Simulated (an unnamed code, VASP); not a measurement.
# MoS2 in two plane-wave programs, part 2 of 2

Wanted: the spread between two codes on one cell, functional and k mesh. The cell is taken from a series of runs on this material, whose earlier steps may have relaxed, scaled, displaced or heated it; both programs get it as it stands.

VASP 6.6.1 and the unnamed code.

So far. Step 2 (VASP: single point, LDA, pair 1): The run ends at a pressure of -3.87 GPa, with forces up to 0.0039 eV/Å.

## Step 5: unnamed code: single point, LDA, pair 2

Level of this step: the unnamed code beside VASP: Kohn-Sham DFT, plane waves, LDA (unnamed code).

A single point takes one fixed geometry, so differences don't come from the geometry; what else differs is listed under the comparison. The cell compared in this pair holds 256.71 Å³, against 260.62 Å³ for the pair before.

The cell is taken from a series of runs on this material, whose earlier steps may have relaxed, scaled, displaced or heated it; both programs get it as it stands.

File input.yaml:

```yaml
crystal:
  lattice:
    - [3.279535984, 0.0, 0.0]
    - [-1.639767992, 2.757438325, 0.0]
    - [0.0, 0.0, 28.3873198]
  atoms:
    - { symbol: Mo, position: [0.6652268492, 0.3304536985, 0.0] }
    - { symbol: Mo, position: [0.3334762134, 0.6669524268, 0.7905459445] }
    - { symbol: Mo, position: [0.3334762134, 0.6669524268, 0.2094540555] }
    - { symbol: S, position: [0.3301513503, 0.6603027005, 0.0534478626] }
    - { symbol: S, position: [0.6685238958, 0.3370477917, 0.8440125769] }
    - { symbol: S, position: [0.6685684492, 0.3371368983, 0.2628124796] }
    - { symbol: S, position: [0.3301513503, 0.6603027005, 0.9465521374] }
    - { symbol: S, position: [0.6685684492, 0.3371368983, 0.7371875204] }
    - { symbol: S, position: [0.6685238958, 0.3370477917, 0.1559874231] }
kpoints:
  mp_grid: { grid: [12, 12, 2] }
  band_path:
    path:
      - [0.0, 0.0, 0.0]
      - [0.5, 0.0, 0.0]
      - [0.33333333, 0.33333333, 0.0]
      - [0.0, 0.0, 0.5]
      - [0.5, 0.0, 0.5]
      - [0.33333333, 0.33333333, 0.5]
    npoints: 1
hamiltonian:
  xc: lda
  pseudopotentials: { kind: paw, paw: { folder: soft_1 }, xc_functional: pbe }
scf:
  occupations: { method: fermi_dirac, width: 0.02 }
  n_extra_bands: 7
output:
  eigenvalues: true
  forces: true
  stress: true
  write_density: true
  write_potential: true
  elf: true
  volumetric_format: npy
```

Run with:

```
$ dft run input.yaml --threads 3 --pin off --max-ram 92160MiB --backend cuda --events-out ev --progress --plain --runs-dir out --devices 1 --max-vram 13GiB
```

Numbers of over 12 decimals in the logs are rounded to 6 here.

Log:

```text
[...]
GPUs: using 1 of 1 available (devices: 1).
[...]
GPU FFT provider: cuFFT
GPU libraries: cuBLAS 13.8.2, cuFFT 12.4.0, cuSOLVER 12.3.4
Crystal: 9 atoms, lattice volume = 256.710 Å³
Basis set: ecut = 420 eV, 5095 PW (Γ)
Bands: 46, of which v1, the nominal top of the filled ones, is band 39 counted from 1 (38 counted from 0)
Symmetry: 4 space group operations
[...]
k-point 0: bands = [... 35 lower, 3.2794, 3.9487, 4.5503, 4.8315, 6.4790, 6.4985, 6.5136, 6.6322, ... 3 higher]
  k-point 1: bands = [... 35 lower, 3.2794, 3.9487, 4.5504, 4.8315, 6.4790, 6.4985, 6.5136, 6.6322, ... 3 higher]
  k-point 2: bands = [... 35 lower, 3.4245, 3.9239, 4.4155, 4.6030, 6.4891, 6.5099, 6.5314, 6.5693, ... 3 higher]
  k-point 85: bands = [... 35 lower, 2.6055, 3.3571, 3.3939, 3.4156, 5.7765, 5.8650, 5.9180, 6.2902, ... 3 higher]
[key lines of the parts left out:]
SCF converged after 12 iterations
Free energy (F): -19754.276198 eV
Fermi energy:    5.043148 eV
P = ⅓ Tr σ = -3.8489 GPa (-38.489 kbar)
```

Wall time 22 s (1 × NVIDIA H100 80GB HBM3 (shared by up to 6 runs) with 3 threads of AMD EPYC 7R13 (Zen 3), shared host); peak memory 1.3 GiB.

## Step 6: VASP: single point, LDA, pair 2

The same cell, functional (in two slightly different forms), mesh and smearing now go to VASP, with its own data sets.

File INCAR:

```
SYSTEM = MoS2
PREC = Accurate
ENCUT = 500
EDIFF = 1E-06
NELM = 120
ISMEAR = -1
SIGMA = 0.02
LREAL = .FALSE.
ALGO = Normal
GGA = PW92
NBANDS = 48
LASPH = .TRUE.
LORBIT = 11
LWAVE = .FALSE.
LCHARG = .FALSE.
ISIF = 2
GGA_COMPAT = .FALSE.
EFERMI = MIDGAP
KPAR = 2
```

File POSCAR:

```
MoS2
1.0
    3.2795359840      0.0000000000      0.0000000000
   -1.6397679920      2.7574383250      0.0000000000
    0.0000000000      0.0000000000     28.3873198000
Mo S
3 6
Direct
    0.6652268492      0.3304536985      0.0000000000
    0.3334762134      0.6669524268      0.7905459445
    0.3334762134      0.6669524268      0.2094540555
    0.3301513502      0.6603027005      0.0534478626
    0.6685238958      0.3370477917      0.8440125769
    0.6685684491      0.3371368983      0.2628124796
    0.3301513502      0.6603027005      0.9465521374
    0.6685684491      0.3371368983      0.7371875204
    0.6685238958      0.3370477917      0.1559874231
```

File KPOINTS:

```
Automatic mesh
0
Gamma
12 12 2
0 0 0
```

PAW data sets: Mo_sv and S (LDA family, release 64).

Run with:

```
$ mpirun -np 2 vasp_std
```

Log:

```text
[banner, memory and clock lines left out]
running    2 mpi-ranks, on    1 nodes
[...]
[... a notice as in an earlier step ...]

 LDA part: xc-table for (Slater(with rela. corr.)+PW92), standard interpolation
 POSCAR, INCAR and KPOINTS ok, starting setup
[...]
entering main loop
       N       E                     dE             d eps       ncg     rms          rms(c)
DAV:   1     0.697310691643E+03    0.69731E+03   -0.41401E+04  9680   0.140E+03
DAV:   2    -0.270299220918E+02   -0.72434E+03   -0.70228E+03  9904   0.370E+02
DAV:   3    -0.757623823723E+02   -0.48732E+02   -0.47761E+02 10352   0.841E+01
DAV:   4    -0.775857425147E+02   -0.18234E+01   -0.18132E+01 10752   0.156E+01
[...]
DAV:  22    -0.729603255806E+02   -0.77249E-05   -0.28574E-07  5752   0.105E-03    0.385E-04
DAV:  23    -0.729603272580E+02   -0.16774E-05   -0.54308E-08  5208   0.562E-04    0.460E-04
DAV:  24    -0.729603275507E+02   -0.29270E-06   -0.16367E-08  5024   0.319E-04
   1 F= -.72960328E+02 E0= -.72960327E+02  d E =-.130756E-06
```

Hardware: 2 MPI ranks of AMD EPYC 9R45 (Zen 5), shared host.

Parts of OUTCAR (step 6):

```text
  Total      -11.3251478     -7.2201567     -0.0572173      0.0000000      0.0000000      0.0000000
  in kB      -70.6824934    -45.0624299     -0.3571046      0.0000000      0.0000000      0.0000000
  external PRESSURE =     -38.7006760 kB  Pullay stress =       0.0000000 kB

 POSITION                                       TOTAL-FORCE (eV/Angst)
 -----------------------------------------------------------------------------------
      1.63977      0.91121      0.00000         0.000000     -0.000119      0.000000
     -0.00000      1.83908     22.44148        -0.000000      0.000108     -0.001786
     -0.00000      1.83908      5.94584        -0.000000      0.000108      0.001786
     -0.00000      1.82074      1.51724         0.000000      0.000165     -0.003443
      1.63977      0.92939     23.95925        -0.000000     -0.000069     -0.003917
      1.63977      0.92963      7.46054         0.000000     -0.000144     -0.001401
     -0.00000      1.82074     26.87008         0.000000      0.000165      0.003443
      1.63977      0.92963     20.92678         0.000000     -0.000144      0.001401
      1.63977      0.92939      4.42806        -0.000000     -0.000069      0.003917
 -----------------------------------------------------------------------------------
    total drift:                                0.000001     -0.000180      0.000000

  FREE ENERGIE OF THE ION-ELECTRON SYSTEM (eV)
  ---------------------------------------------------
  free  energy   TOTEN  =       -72.9603275507 eV

  energy  without entropy=      -72.9603274200  energy(sigma->0) =      -72.96032749

[... 3 further parts left out ...]
[key lines of the parts left out:]
E-fermi :   2.9800
```

The run ends at a pressure of -3.87 GPa, with forces up to 0.0039 eV/Å.

## Step 7: Differences

Compared:

```
              quantity  unnamed  VASP  difference
        pressure (GPa)   -3.85  -3.87       +0.02
gap on the k mesh (eV)   0.457  0.470      -0.013
```

The largest component of a force difference here is 3 meV/Å. A gap on the mesh is an upper bound, since the band edges may lie between its points.

## Step 8: What came out

```json
{"difference in gap on the k mesh (single point, LDA, pair 1)": "-0.013 eV", "difference in gap on the k mesh (single point, LDA, pair 2)": "-0.013 eV"}
```

In words: The difference in gap on the k mesh is -0.013 eV (single point, LDA, pair 1), within the 0.08 eV picked in this series as the mark of a large difference. 3 further pairs of this series are not shown here. Such differences can come from data sets, numerical settings and the points named under the comparisons, not from the functional's error against experiment.

[Lines on the potential files, build, host, timing and source positions are cut from VASP's logs without a mark.]

[Logs are printed without paths, hosts, clocks, repeated set-up lines and the standing remarks that a program may print on its own settings, such as how far it seeks lower states.]

[Hosts, paths, dates, database ids (printed as entryN), source tags and the programs' standing remarks are cut or masked in the printed files.]

[VASP runs that did not converge can be left out without a line of their own.]
